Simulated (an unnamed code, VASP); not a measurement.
# CaSe: VASP beside the unnamed code

Aim: how closely do two programs agree when they are given the same cell, functional and k mesh?

Main program and level: unnamed code; plane waves, with VASP 6.6.1 beside it; single point at PBEsol.

The database entry behind the starting cell differs from later determinations by our own check (0.1 to 0.3 % short, probably kX units), so it need not match the best structure at ambient conditions.

## 1. The structure

It takes space group Fm-3m (No. 225, cubic). Conventional cell: a = 5.912 Å, b = 5.912 Å, c = 5.912 Å, α = 90.00°, β = 90.00°, γ = 90.00°. Se has 6 Ca at 2.96 Å nearest. Nearest to Ca lie 6 Se at 2.96 Å. Farther neighbours and most contacts between anions are not listed.

Structure file:

```xyz
2
Lattice="0.0000 2.9560 2.9560 2.9560 0.0000 2.9560 2.9560 2.9560 0.0000" Properties=species:S:1:pos:R:3 pbc="T T T"
Se    2.9560    2.9560    2.9560
Ca    0.0000    0.0000    0.0000
```

## 2. VASP: single point, PBEsol

With cell and atoms fixed, the geometry can't cause a difference; cores, projectors, grids and the points listed under the comparison can.

Lines of VASP's logs that name or quote its potential files are left out.

Input file INCAR:

```
SYSTEM = CaSe
PREC = Accurate
ENCUT = 400
EDIFF = 1E-05
NELM = 100
ISMEAR = 0
SIGMA = 0.05
LREAL = .FALSE.
ALGO = Normal
GGA = PS
NBANDS = 14
LORBIT = 11
LWAVE = .FALSE.
LCHARG = .FALSE.
KPAR = 4
```

Input file POSCAR:

```
CaSe
1.0
    0.0000000000      2.9560000000      2.9560000000
    2.9560000000      0.0000000000      2.9560000000
    2.9560000000      2.9560000000      0.0000000000
Se Ca
1 1
Direct
    0.5000000000      0.5000000000      0.5000000000
    0.0000000000      0.0000000000      0.0000000000
```

Input file KPOINTS:

```
Automatic mesh
0
Gamma
6 6 6
0 0 0
```

The projector-augmented-wave data sets are Se and Ca_sv (PBE family, release 64).

The run is started by

```sh
mpirun -np 4 vasp_std
```

Numbers of over 12 decimals in the logs are rounded to 6 here.

Output:

```text
[banner, memory and clock lines left out]
running    4 mpi-ranks, on    1 nodes
 distrk:  each k-point on    1 cores,    4 groups
 distr:  one band on    1 cores,    1 groups

 POSCAR found type information on POSCAR SeCa
 POSCAR found :  2 types and       2 ions
|                                                                             |
|               ----> ADVICE to this user running VASP <----                  |
|                                                                             |
|     You enforced a specific xc type in the INCAR file but a different       |
|     [... a line on the potential file left out ...]
|     I HOPE YOU KNOW WHAT YOU ARE DOING!                                     |
|                                                                             |

 LDA part: xc-table for (Slater+PW92), standard interpolation
 POSCAR, INCAR and KPOINTS ok, starting setup
 FFT: planning ... GRIDC
 FFT: planning ... GRID_SOFT
 FFT: planning ... GRID
 WAVECAR not read
 entering main loop
       N       E                     dE             d eps       ncg     rms          rms(c)
DAV:   1     0.915764432948E+02    0.91576E+02   -0.64939E+03   448   0.856E+02
DAV:   2    -0.623912205135E+01   -0.97816E+02   -0.93675E+02   562   0.232E+02
DAV:   3    -0.100230574561E+02   -0.37839E+01   -0.37475E+01   616   0.437E+01
DAV:   4    -0.102188283158E+02   -0.19577E+00   -0.19566E+00   620   0.810E+00
DAV:   5    -0.102202785005E+02   -0.14502E-02   -0.14501E-02   576   0.781E-01    0.429E+00
DAV:   6    -0.100839141182E+02    0.13636E+00   -0.20506E-01   538   0.243E+00    0.252E+00
DAV:   7    -0.100684737997E+02    0.15440E-01   -0.92199E-02   608   0.194E+00    0.725E-01
DAV:   8    -0.100690608711E+02   -0.58707E-03   -0.90924E-03   520   0.766E-01    0.768E-02
DAV:   9    -0.100691370817E+02   -0.76211E-04   -0.53943E-04   568   0.221E-01    0.547E-02
DAV:  10    -0.100691852482E+02   -0.48167E-04   -0.83944E-05   548   0.618E-02    0.144E-02
DAV:  11    -0.100691878581E+02   -0.26099E-05   -0.29762E-05   520   0.535E-02
   1 F= -.10069188E+02 E0= -.10069188E+02  d E =-.574940E-14
```

Hardware: 4 MPI ranks of AMD EPYC 9R45 (Zen 5), shared host.

From OUTCAR (step 2):

```text
ion  position               nearest neighbor table
   1  0.500  0.500  0.500-   2 2.96   2 2.96   2 2.96   2 2.96   2 2.96   2 2.96
   2  0.000  0.000  0.000-   1 2.96   1 2.96   1 2.96   1 2.96   1 2.96   1 2.96

  LATTYP: Found a face centered cubic cell.
 ALAT       =     5.9120000000

 Subroutine GETGRP returns: Found 48 space group operations
 (whereof 48 operations were pure point group operations)

The static configuration has the point symmetry O_h .

 Found     16 irreducible k-points:

   k-points           NKPTS =     16   k-points in BZ     NKDIM =     16   number of bands    NBANDS=     14

   dimension x,y,z NGX =    28 NGY =   28 NGZ =   28
   dimension x,y,z NGXF=    56 NGYF=   56 NGZF=   56

   ENCUT  =  400.0 eV  29.40 Ry    5.42 a.u.   6.82  6.82  6.82*2*pi/ulx,y,z

   NELECT =      16.0000    total number of electrons

 k-points in reciprocal lattice and weights: Automatic mesh
   0.00000000  0.00000000  0.00000000       0.005
   0.16666667  0.00000000  0.00000000       0.037
   0.33333333  0.00000000  0.00000000       0.037
   0.50000000  0.00000000  0.00000000       0.019
   0.16666667  0.16666667  0.00000000       0.028
   0.33333333  0.16666667  0.00000000       0.111
   0.50000000  0.16666667  0.00000000       0.111
  -0.33333333  0.16666667  0.00000000       0.111
  -0.16666667  0.16666667  0.00000000       0.056
[...]
-0.33333333  0.33333333  0.16666667       0.111
  -0.33333333  0.50000000  0.16666667       0.056

 average (electrostatic) potential at core
       1 -54.0927       2 -45.9805

 E-fermi :   2.6042

 k-point     1 :       0.0000    0.0000    0.0000
  band No.  band energies     occupation
    ...
      4     -18.2556      2.00000
      5      -9.4762      2.00000
      6       2.3545      2.00000
      7       2.3545      2.00000
      8       2.3545      2.00000
      9       5.5451      0.00000
     10       6.0023      0.00000
     11       6.0023      0.00000
     12       6.0023      0.00000
     13       6.6057      0.00000
    ...

 k-point     2 :       0.1667    0.0000    0.0000
  band No.  band energies     occupation
    ...
      4     -18.2576      2.00000
      5      -9.3129      2.00000
      6       1.1370      2.00000
      7       1.9577      2.00000
      8       1.9577      2.00000
      9       5.8922      0.00000
     10       6.3660      0.00000
     11       6.3660      0.00000
     12       7.0694      0.00000
     13       7.3095      0.00000
    ...

 k-point     3 :       0.3333    0.0000    0.0000
  band No.  band energies     occupation
    ...
      4     -18.2617      2.00000
      5      -8.9592      2.00000
      6      -0.3798      2.00000
      7       1.3727      2.00000
      8       1.3727      2.00000
      9       6.1935      0.00000
     10       7.2045      0.00000
     11       7.2045      0.00000
     12       8.3852      0.00000
     13       8.7781      0.00000
    ...

  Total       -0.2906609     -0.2906609     -0.2906609      0.0000000     -0.0000000      0.0000000
  in kB       -9.0147550     -9.0147550     -9.0147550      0.0000000     -0.0000000      0.0000000
  external PRESSURE =      -9.0147550 kB  Pullay stress =       0.0000000 kB

  energy-cutoff  :      400.00
  volume of cell :       51.66
      direct lattice vectors                 reciprocal lattice vectors
     0.000000000  2.956000000  2.956000000    -0.169147497  0.169147497  0.169147497
     2.956000000  0.000000000  2.956000000     0.169147497 -0.169147497  0.169147497
     2.956000000  2.956000000  0.000000000     0.169147497  0.169147497 -0.169147497

 POSITION                                       TOTAL-FORCE (eV/Angst)
 -----------------------------------------------------------------------------------
      2.95600      2.95600      2.95600         0.000000      0.000000      0.000000
      0.00000      0.00000      0.00000        -0.000000     -0.000000     -0.000000
 -----------------------------------------------------------------------------------
    total drift:                                0.000000      0.000000      0.000000

  FREE ENERGIE OF THE ION-ELECTRON SYSTEM (eV)
  ---------------------------------------------------
  free  energy   TOTEN  =       -10.0691878581 eV

  energy  without entropy=      -10.0691878581  energy(sigma->0) =      -10.06918786

 total charge
# of ion       s       p       d       tot
------------------------------------------
    1        1.432   2.478   0.005   3.915
    2        2.033   5.850   0.242   8.125
--------------------------------------------------
tot          3.465   8.328   0.248  12.041

[... 3 further parts left out ...]
```

The run ends at a pressure of -0.90 GPa.

## 3. The unnamed code: single point, PBEsol

The unnamed code runs on its default PAW (the set named soft_2) files.

The same cell, functional, mesh and smearing now go to the unnamed code, which takes its cutoff from its data sets.

Input file input.yaml:

```yaml
crystal:
  lattice:
    - [0.0, 2.956, 2.956]
    - [2.956, 0.0, 2.956]
    - [2.956, 2.956, 0.0]
  atoms:
    - { symbol: Se, position: [0.5, 0.5, 0.5] }
    - { symbol: Ca, position: [0.0, 0.0, 0.0] }
hamiltonian:
  xc: pbesol
  pseudopotentials: { kind: paw }
kpoints:
  mp_grid: { grid: [6, 6, 6] }
scf:
  occupations: { method: gaussian, width: 0.05 }
  n_extra_bands: 4
output:
  forces: true
  stress: true
  eigenvalues: true
```

The run is started by

```sh
dft run input.yaml --threads 2 --pin off --max-ram 4608MiB --backend cpu --events-out ev --progress --plain --runs-dir out
```

Output:

```text
scf.n_extra_bands = 4 over 13 filled bands (N_el = 26.0): the run solves 17 bands
Engine: dft, aarch64-unknown-linux-gnu
Pseudopotentials: kind: paw
Pseudopotential: Se, paw, valence charge 16, recommended cutoff 420 eV (normal), Se.paw
Pseudopotential: Ca, paw, valence charge 10, recommended cutoff 420 eV (normal), Ca.paw
Functional definition: PBEsol
  exchange = pbesol_x
  correlation = pbesol_c
Crystal: 2 atoms, lattice volume = 51.659 Å³
Basis set: ecut = 420 eV, 965 PW (Γ), exchange–correlation on 60×60×60 points (8 copies of the dense FFT grid, shifted against one another)
Bands: 17, of which v1, the nominal top of the filled ones, is band 13 counted from 1 (12 counted from 0)
Symmetry: 48 space group operations
Space group: Fm-3m (ITA 225), of the structure as read, at distance tolerance 3.7e-5 Å
k-points: 16 of 216
Non-local potential: Se, projectors of the file, l = 0: 2, l = 1: 2, l = 2: 3, l = 3: 1
Non-local potential: Ca, projectors of the file, l = 0: 3, l = 1: 2, l = 2: 2
PAW form: soft (Blöchl's): semilocal exchange-correlation on the pseudo side does not see the compensation charge
PAW frozen core: Se, regenerated for the run's functional, and the local potential with it (the file was generated under x = pbe(κ = 0.804, μ = 0.219515), c = pbe(β = 0.066725))
PAW frozen core: Ca, regenerated for the run's functional, and the local potential with it (the file was generated under x = pbe(κ = 0.804, μ = 0.219515), c = pbe(β = 0.066725))
PAW one-centre angular grid: Se, 590 points (default); XC on 64 Gauss nodes
PAW one-centre angular grid: Ca, 110 points (default); XC on 64 Gauss nodes
Initial density: superposition of atomic densities (neutral atoms: chi_scale 0, normalization atom), corrected by the library's trained network
Initial wavefunctions: pseudopotential atomic-orbital guess
Functional: x = pbesol(κ = 0.804, μ = 0.123457), c = pbesol(β = 0.046)
SCF iter   1: F=—  HF=-7222.036914 eV  |F-HF|=—  |Δ(HF+E_count)|=         —  Δρ=2.79e-3  dr2=5.39e-3  ethr=1.77e-3  ⟨swp⟩=6.4  Hψ=1520  notcnv=0
preconditioner: auto → none  [insulator: Δε(μ)=1.895 eV  Ē_g=8.875 eV  σ=0.050 eV  W_gap=1.00  n_scr=14 (ndim 8)  ℏωp=14.6 eV  f_vac=0.000  D(μ)=0.00/eV (n_scr^D=0)  ε∞_Penn≈3.7]
SCF iter   2: F=—  HF=-7222.034964 eV  |F-HF|=—  |Δ(HF+E_count)|=   1.95e-3  Δρ=1.00e-3  dr2=3.34e-4  ethr=2.07e-5  ⟨swp⟩=2.2  Hψ=566  notcnv=0
SCF iter   3: F=—  HF=-7222.034992 eV  |F-HF|=—  |Δ(HF+E_count)|=   2.81e-5  Δρ=3.61e-4  dr2=4.07e-5  ethr=1.29e-6  ⟨swp⟩=2.4  Hψ=404  notcnv=0
SCF iter   4: F=—  HF=-7222.035004 eV  |F-HF|=—  |Δ(HF+E_count)|=   1.12e-5  Δρ=8.94e-5  dr2=2.84e-6  ethr=1.56e-7  ⟨swp⟩=2.1  Hψ=335  notcnv=0
SCF iter   5: F=—  HF=-7222.035004 eV  |F-HF|=—  |Δ(HF+E_count)|=   1.15e-7  Δρ=1.11e-5  dr2=1.10e-7  ethr=1.09e-8  ⟨swp⟩=2.6  Hψ=470  notcnv=0
SCF iter   6: F=-7222.035004 eV  HF=-7222.035003 eV  |F-HF|=1.08e-9  |Δ(HF+E_count)|=   2.44e-8  Δρ=2.79e-6  dr2=2.04e-9  ethr=3.85e-10  ⟨swp⟩=4.8  Hψ=1006  notcnv=0
SCF 1 converged in 6 iterations: F = -7222.035004 eV  dr2 = 2.04e-9
  greatest PAW one-centre occupation: 1.000 electrons in one spin orbital (limit 2), on the Se atom at site 0 (counted from 0), in its partial waves of l = 2
SCF converged after 6 iterations
Free energy (F): -7222.035004 eV
Harris-Foulkes:  -7222.035003 eV  (|F-HF|=1.08e-9)
Internal energy: -7222.035004 eV  (E = F + TS)
E sigma→0 (E₀):  -7222.035004 eV
Fermi energy:    7.956602 eV
--- Per-component energies (eV) ---
  E_band       = -513.010125
  E_kinetic    = 398.024568
  E_local      = -3204.344618  (includes V_loc(G=0)·N_el)
  E_nonlocal   = -529.153505
  E_hartree    = 1469.260216
  E_xc         = -240.483848
  E_vxc        = -270.181936  (∫ρ·V_xc dr)
  E_paw        = -2704.030112  (= ΣΔE_a)
  E_vpaw       = 154.123823  (= ΣTr[D̂ρ^β])
  E_aug_tail   = -0.000595  (compensation charges beyond the density's cutoff)
  E_ewald      = -2412.434353
  E_core_change = 1.127245  (= ΣΔE_core)
  E_smearing   = -0.000000  (= −TS)
  E_closure    = 0.000000  (closes the sum)
  Σ components = -7222.035004   (vs F -7222.035004, Δ=0.00e0)
--- Forces (eV/Å), atoms counted from 1 ---
  atom   1  Se     0.00000000    -0.00000000     0.00000000
  atom   2  Ca    -0.00000000    -0.00000000    -0.00000000
  max |Σ_I F_I| component: 2.67e-29 eV/Å
--- Stress (GPa, compression-positive) ---
       -1.094091       0.000000       0.000000
       -0.000000      -1.094091      -0.000000
        0.000000      -0.000000      -1.094091
  P = ⅓ Tr σ = -1.0941 GPa (-10.941 kbar)
--- Band table (eV; the first three rows and the last of 16) ---
  k-point 0: bands = [... 9 lower, -4.8410, 6.9893, 6.9893, 6.9893, 10.1823, 10.6454, 10.6454, 10.6454]
  k-point 1: bands = [... 9 lower, -4.6789, 5.7751, 6.5954, 6.5954, 10.5333, 11.0077, 11.0077, 11.7060]
  k-point 2: bands = [... 9 lower, -4.3279, 4.2622, 6.0138, 6.0138, 10.8332, 11.8434, 11.8434, 13.0204]
  k-point 15: bands = [... 9 lower, -4.1882, 4.6699, 5.3826, 5.4579, 10.2408, 12.1347, 12.3141, 12.7933]
```

The job ended after 0.54 s (2 threads of Arm Neoverse V2, shared host; peak memory 0.29 GiB; 0.94 s of CPU time).

In the SCF lines HF is the Harris–Foulkes energy and dr2 the Hartree energy of the density residual, in eV; the loop may stop once dr2 is under the threshold and the program's other checks hold. Hψ counts applications of the Hamiltonian.

The run ends at a pressure of -1.09 GPa.

## 4. Comparison

Known differences besides the PAW data sets themselves: the data sets hold 26 valence electrons in the unnamed code (default PAW (the set named soft_2) files) and 16 in VASP; the cutoff is 420 eV in the unnamed code and 400 eV in VASP; the unnamed code makes its cores anew for this functional, VASP keeps those of its PBE data sets; VASP leaves aspherical gradient terms in its spheres out (LASPH is not set), the unnamed code keeps them. Total energies have different zeros and are not compared.

Both answers:

```csv
quantity,unnamed code,VASP,difference
pressure (GPa),-1.09,-0.90,-0.19
gap on the k mesh (eV),1.935,1.923,+0.012
```

## 5. Summary of results

| Item | Value |
| --- | --- |
| difference in gap on the k mesh (single point, PBEsol) | 0.012 eV |

The difference in gap on the k mesh is 0.012 eV (single point, PBEsol), within the 0.08 eV picked in this series as the mark of a large difference. Differences of this kind measure data sets and numerical settings, not the functional's error against experiment.

[Lines on the potential files, build, host, timing and source positions are cut from VASP's logs without a mark.]

[Logs are printed without paths, hosts, clocks, repeated set-up lines and the standing remarks that a program may print on its own settings, such as how far it seeks lower states.]

[Hosts, paths, dates, database ids (printed as entryN), source tags and the programs' standing remarks are cut or masked in the printed files.]
